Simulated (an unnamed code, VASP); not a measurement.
**Cross-check of TiFe between VASP and the unnamed code**

Aim: how closely do two programs agree when they are given the same cell, functional and k mesh? The cell is taken from a series of VASP runs on this material, whose earlier steps may have relaxed, scaled or displaced it; both programs get it as it stands.

Calculated with the unnamed code; plane waves, with VASP 6.6.1 beside it; relaxation of cell and atoms at r2SCAN.

### 1. The starting structure

It takes space group Pm-3m (No. 221, cubic). Conventional cell: a = 2.939 Å, b = 2.939 Å, c = 2.939 Å, α = 90.00°, β = 90.00°, γ = 90.00°. Nearest to Fe lie 8 Ti at 2.55 Å. Nearest to Ti lie 8 Fe at 2.55 Å. Farther neighbours are not listed.

### 2. VASP: relaxation of cell and atoms, r2SCAN

The relaxed volume is the usual yardstick between codes: its relative difference is about their pressure difference at one cell divided by the bulk modulus.

Lines of VASP's logs that name or quote its potential files are left out.

Contents of INCAR:

```
SYSTEM = TiFe
PREC = Accurate
ENCUT = 450
EDIFF = 1E-06
NELM = 100
ISMEAR = 1
SIGMA = 0.1
LREAL = .FALSE.
ALGO = Normal
METAGGA = R2SCAN
LASPH = .TRUE.
ISPIN = 2
MAGMOM = 3 1
LMAXMIX = 4
LORBIT = 11
LWAVE = .FALSE.
LCHARG = .FALSE.
KPAR = 2
IBRION = 2
NSW = 50
ISIF = 3
EDIFFG = -0.01
```

Contents of POSCAR:

```
TiFe
1.0
    2.9393008751      0.0000000000      0.0000000000
    0.0000000000      2.9393008751      0.0000000000
    0.0000000000      0.0000000000      2.9393008751
Fe Ti
1 1
Direct
    0.0000000000      0.0000000000      0.0000000000
    0.5000000000      0.5000000000      0.5000000000
```

Contents of KPOINTS:

```
Automatic mesh
0
Gamma
10 10 10
0 0 0
```

PAW data sets: Fe and Ti_sv (PBE family, release 64).

On the command line:

```sh
> mpirun -np 2 vasp_std
```

Numbers of over 12 decimals in the logs are rounded to 6 here.

The program printed:

```text
[banner, memory and clock lines left out]
running    2 mpi-ranks, on    1 nodes
 distrk:  each k-point on    1 cores,    2 groups
 distr:  one band on    1 cores,    1 groups

 POSCAR found type information on POSCAR FeTi
 POSCAR found :  2 types and       2 ions
|                                                                             |
|               ----> ADVICE to this user running VASP <----                  |
|                                                                             |
|     You enforced a specific xc type in the INCAR file but a different       |
|     [... a line on the potential file left out ...]
|     I HOPE YOU KNOW WHAT YOU ARE DOING!                                     |
|                                                                             |

 LDA part: xc-table for (None), standard interpolation
 POSCAR, INCAR and KPOINTS ok, starting setup
 FFT: planning ... GRIDC
 FFT: planning ... GRID_SOFT
 FFT: planning ... GRID
 WAVECAR not read
 entering main loop
       N       E                     dE             d eps       ncg     rms          rms(c)
DAV:   1     0.140756014716E+03    0.14076E+03   -0.99304E+03  3680   0.153E+03
DAV:   2    -0.185141370571E+02   -0.15927E+03   -0.15439E+03  3928   0.363E+02
DAV:   3    -0.320882942342E+02   -0.13574E+02   -0.13358E+02  5864   0.991E+01
DAV:   4    -0.326777537662E+02   -0.58946E+00   -0.58831E+00  4184   0.167E+01
DAV:   5    -0.327003139998E+02   -0.22560E-01   -0.22558E-01  5088   0.320E+00    0.197E+01
DAV:   6    -0.317050570091E+02    0.99526E+00   -0.33534E+01  4136   0.884E+01    0.211E+01
DAV:   7    -0.277767002552E+02    0.39284E+01   -0.22551E+01  4752   0.543E+01    0.801E+00
DAV:   8    -0.277121248001E+02    0.64575E-01   -0.17791E+00  4856   0.146E+01    0.261E+00
DAV:   9    -0.277256579887E+02   -0.13533E-01   -0.15272E-01  4672   0.328E+00    0.194E+00
DAV:  10    -0.277729858342E+02   -0.47328E-01   -0.19312E-01  4800   0.430E+00    0.924E-01
DAV:  11    -0.277780229642E+02   -0.50371E-02   -0.23089E-02  4864   0.142E+00    0.408E-01
DAV:  12    -0.277795718664E+02   -0.15489E-02   -0.63039E-03  5240   0.791E-01    0.208E-01
DAV:  13    -0.277810420272E+02   -0.14702E-02   -0.76620E-03  5328   0.714E-01    0.189E-01
DAV:  14    -0.277820924085E+02   -0.10504E-02   -0.46036E-03  5272   0.568E-01    0.171E-01
[...]
DAV:  52    -0.277913729174E+02   -0.88130E-04   -0.10442E-04  4432   0.766E-02    0.433E-02
DAV:  53    -0.277914360561E+02   -0.63139E-04   -0.76851E-04  4744   0.203E-01    0.330E-02
DAV:  54    -0.277914444470E+02   -0.83909E-05   -0.64327E-04  5064   0.187E-01    0.172E-02
DAV:  55    -0.277914339031E+02    0.10544E-04   -0.19237E-04  5168   0.102E-01    0.184E-02
DAV:  56    -0.277914520765E+02   -0.18173E-04   -0.25278E-04  4976   0.129E-01    0.134E-02
DAV:  57    -0.277914517729E+02    0.30357E-06   -0.14103E-05  5168   0.377E-02    0.957E-03
DAV:  58    -0.277914552055E+02   -0.34326E-05   -0.77415E-05  5232   0.708E-02    0.957E-03
DAV:  59    -0.277914557184E+02   -0.51287E-06   -0.42786E-06  3520   0.211E-02
   1 F= -.27791456E+02 E0= -.27791111E+02  d E =-.277915E+02  mag=    -0.0013
 curvature:   0.00 expect dE= 0.000E+00 dE for cont linesearch  0.000E+00
 trial: gam= 0.00000 g(F)=  0.000E+00 g(S)=  0.317E-05 ort = 0.000E+00 (trialstep = 0.100E+01)
 search vector abs. value=  0.317E-05
 reached required accuracy - stopping structural energy minimisation
```

Hardware: 2 MPI ranks of Intel Xeon 6975P-C (Granite Rapids), shared host.

From OUTCAR (step 2):

```text
ion  position               nearest neighbor table
   1  0.000  0.000  0.000-   2 2.55   2 2.55   2 2.55   2 2.55   2 2.55   2 2.55   2 2.55   2 2.55

  LATTYP: Found a simple cubic cell.
 ALAT       =     2.9393008751

 Subroutine GETGRP returns: Found 48 space group operations
 (whereof 48 operations were pure point group operations)

The static configuration has the point symmetry O_h .

 Found     56 irreducible k-points:

   k-points           NKPTS =     56   k-points in BZ     NKDIM =     56   number of bands    NBANDS=     16

   dimension x,y,z NGX =    20 NGY =   20 NGZ =   20
   dimension x,y,z NGXF=    40 NGYF=   40 NGZF=   40

   ENCUT  =  450.0 eV  33.07 Ry    5.75 a.u.   5.08  5.08  5.08*2*pi/ulx,y,z

   NELECT =      20.0000    total number of electrons

 k-points in reciprocal lattice and weights: Automatic mesh
   0.00000000  0.00000000  0.00000000       0.001
   0.10000000  0.00000000  0.00000000       0.006
   0.20000000  0.00000000  0.00000000       0.006
   0.30000000  0.00000000  0.00000000       0.006
   0.40000000  0.00000000  0.00000000       0.006
   0.50000000  0.00000000  0.00000000       0.003
   0.10000000  0.10000000  0.00000000       0.012
   0.20000000  0.10000000  0.00000000       0.024
   0.30000000  0.10000000  0.00000000       0.024
[...]
0.50000000  0.50000000  0.40000000       0.006
   0.50000000  0.50000000  0.50000000       0.001

 average (electrostatic) potential at core
       1 -45.6897       2 -76.8138

 E-fermi :   8.6585

 spin component 1
 k-point     1 :       0.0000    0.0000    0.0000
  band No.  band energies     occupation
    ...
      6       4.7351      1.00000
      7       4.7352      1.00000
      8       7.3712      1.00000
      9       7.3712      1.00000
     10       7.3712      1.00000
     11      10.1396     -0.00000
     12      10.1397     -0.00000
     13      11.9719      0.00000
     14      11.9719      0.00000
     15      11.9719      0.00000
    ...

 k-point     2 :       0.1000    0.0000    0.0000
  band No.  band energies     occupation
    ...
      6       4.8426      1.00000
      7       4.8430      1.00000
      8       7.3526      1.00000
      9       7.3526      1.00000
     10       7.4146      1.00000
     11      10.0055     -0.00000
     12      10.1867     -0.00000
     13      11.6684      0.00000
     14      11.6684      0.00000
     15      11.9168      0.00000
    ...

 k-point     3 :       0.2000    0.0000    0.0000
  band No.  band energies     occupation
    ...
      6       5.1088      1.00000
      7       5.1557      1.00000
      8       7.3106      1.00000
      9       7.3106      1.00000
     10       7.5340      1.00000
     11       9.6207     -0.00000
     12      10.2824     -0.00000
     13      10.9916      0.00000
     14      10.9916      0.00000
     15      11.7673      0.00000
    ...

 k-point     4 :       0.3000    0.0000    0.0000
  band No.  band energies     occupation
    ...
      6       5.3575      1.00000
      7       5.6417      1.00000
      8       7.2734      1.00000
      9       7.2735      1.00000
     10       7.6942      1.00000
     11       9.0412     -0.00000
     12      10.2599     -0.00000
     13      10.2922     -0.00000
     14      10.2922     -0.00000
     15      11.5699      0.00000
    ...

 k-point     5 :       0.4000    0.0000    0.0000
  band No.  band energies     occupation
    ...
      7       6.2149      1.00000
      8       7.2592      1.00000
      9       7.2592      1.00000
     10       7.8367      1.00000
     11       8.3887      1.00046
     12       9.7875     -0.00000
     13       9.7875     -0.00000
     14       9.9487     -0.00000
     15      11.3973      0.00000
     16      13.4412      0.00000

 k-point     6 :       0.5000    0.0000    0.0000
  band No.  band energies     occupation
    ...
      7       6.5606      1.00000
      8       7.2586      1.00000
      9       7.2586      1.00000
     10       7.8949      1.00000
     11       8.0119      1.00000
     12       9.6031     -0.00000
     13       9.6031     -0.00000
     14       9.7160     -0.00000
     15      11.3275      0.00000
     16      13.2341      0.00000

  Total       -0.0066145     -0.0066145     -0.0066145     -0.0000000      0.0000000      0.0000000
  in kB       -0.4173261     -0.4173261     -0.4173261     -0.0000000      0.0000000      0.0000000
  external PRESSURE =      -0.4173261 kB  Pullay stress =       0.0000000 kB

  energy-cutoff  :      450.00
  volume of cell :       25.39
      direct lattice vectors                 reciprocal lattice vectors
     2.939300875  0.000000000  0.000000000     0.340216957  0.000000000  0.000000000
     0.000000000  2.939300875  0.000000000     0.000000000  0.340216957  0.000000000
     0.000000000  0.000000000  2.939300875     0.000000000  0.000000000  0.340216957

 POSITION                                       TOTAL-FORCE (eV/Angst)
 -----------------------------------------------------------------------------------
      0.00000      0.00000      0.00000         0.000000      0.000000      0.000000
      1.46965      1.46965      1.46965         0.000000      0.000000      0.000000
 -----------------------------------------------------------------------------------
    total drift:                               -0.000000      0.000000      0.000000

  FREE ENERGIE OF THE ION-ELECTRON SYSTEM (eV)
  ---------------------------------------------------
  free  energy   TOTEN  =       -27.7914557184 eV

  energy  without entropy=      -27.7904228666  energy(sigma->0) =      -27.79111143

 reached required accuracy - stopping structural energy minimisation

 total charge
# of ion       s       p       d       tot
------------------------------------------
    1        0.529   0.543   6.359   7.432
    2        2.262   6.223   1.848  10.334
--------------------------------------------------
tot          2.792   6.767   8.207  17.766

 magnetization (x)
# of ion       s       p       d       tot
------------------------------------------
    1        0.000  -0.000   0.002   0.001
    2       -0.000  -0.000  -0.002  -0.002
--------------------------------------------------
tot         -0.000  -0.000   0.000  -0.000

[... 6 further parts left out ...]
```

The moments of VASP's start collapse, so its state is non-magnetic. The run keeps the 48 symmetry operations of its start, so it cannot find a distortion of lower symmetry.

(Continued in part 2 of 2.)

[Lines on the potential files, build, host, timing and source positions are cut from VASP's logs without a mark.]

[Logs are printed without paths, hosts, clocks, repeated set-up lines and the standing remarks that a program may print on its own settings, such as how far it seeks lower states.]

[Hosts, paths, dates, database ids (printed as entryN), source tags and the programs' standing remarks are cut or masked in the printed files.]
